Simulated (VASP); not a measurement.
A run of VASP 6.6.1:

Contents of INCAR:

```
ALGO = Fast
EDIFF = 1E-6
ENCUT = 520
GGA = PE
ISIF = 2
ISMEAR = 1
LASPH = True
LCHARG = False
LREAL = False
LWAVE = False
NBANDS = 36
NELM = 80
PREC = Accurate
SIGMA = 0.14
```

The input KPOINTS:

```
k-points
0
Gamma
  2 2 2
```

POSCAR

```
PtRh3
1.0
   -1.9191582000      1.9191582000      3.8446431900
    1.9191582000     -1.9191582000      3.8446431900
    1.9191582000      1.9191582000     -3.8446431900
Rh Pt
3 1
Direct
    0.7500000000      0.2500000000      0.5000000000
    0.2500000000      0.7500000000      0.5000000000
    0.5000000000      0.5000000000      0.0000000000
    0.0000000000      0.0000000000      0.0000000000
```

Potentials or basis: VASP PAW PBE potentials, release 64 (Rh_pv, Pt).

The run is started by

```sh
$ cat potpaw_PBE.64/Rh_pv/POTCAR potpaw_PBE.64/Pt/POTCAR > POTCAR
$ mpirun -np 1 vasp_std > vasp.out
```

Hardware: 1 thread of Intel(R) Xeon(R) Platinum 8559C (Emerald Rapids), on a shared host.

**Question.** How long does it take, and how much memory?

**Answer.** It took 24 s on 1 thread of Intel(R) Xeon(R) Platinum 8559C (Emerald Rapids), with other jobs on the host, peak memory 0.19 GiB. Counts: scf iterations 16, k points 4.
